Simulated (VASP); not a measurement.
ScPt: single point with PBE

The system is ScPt.

```
CELL_PARAMETERS angstrom
3.27000 0.00000 0.00000
0.00000 3.27000 0.00000
0.00000 0.00000 3.27000
ATOMIC_POSITIONS crystal
Sc 0.50000 0.50000 0.50000
Pt 0.00000 0.00000 0.00000
```

| Quantity | Value |
| --- | --- |
| Program | VASP 6.6.1 |
| Task | single point |
| Functional | PBE |
| Potentials or basis | VASP PAW PBE potentials, release 64 (Sc_sv, Pt) |
| Cutoff | 520 eV |
| k mesh | 6 × 6 × 6 |
| Occupations | gaussian, width 0.1 eV |
| Spin | no spin polarisation |
| Dipole correction | no |
| Further INCAR settings | ALGO = Normal; EDIFF = 1e-06; NBANDS = 18 |

```json
{
  "Pressure": "3.9 GPa",
  "Band gap on the k mesh": "none (metal or under the smearing width)"
}
```

Levels at points of the mesh, in eV from the Fermi level:
```csv
k point,band 8,band 9,band 10,band 11,band 12,band 13
"(0.00, 0.00, 0.00)",-3.06,-3.06,-3.06,1.24,1.24,3.23
"(0.50, 0.00, 0.00)",-3.45,-3.45,-2.66,-1.12,-0.32,0.97
"(0.50, 0.50, 0.00)",-4.11,-1.82,-1.02,0.09,0.09,1.75
"(0.50, 0.50, 0.50)",-1.76,-1.76,-1.61,-1.61,-1.61,2.89
```

It took 5.8 s on 1 thread of Intel(R) Xeon(R) Platinum 8488C (Sapphire Rapids) (shared host), peak memory 0.14 GiB.

Spin-orbit coupling is left out, which matters for the levels of Pt.
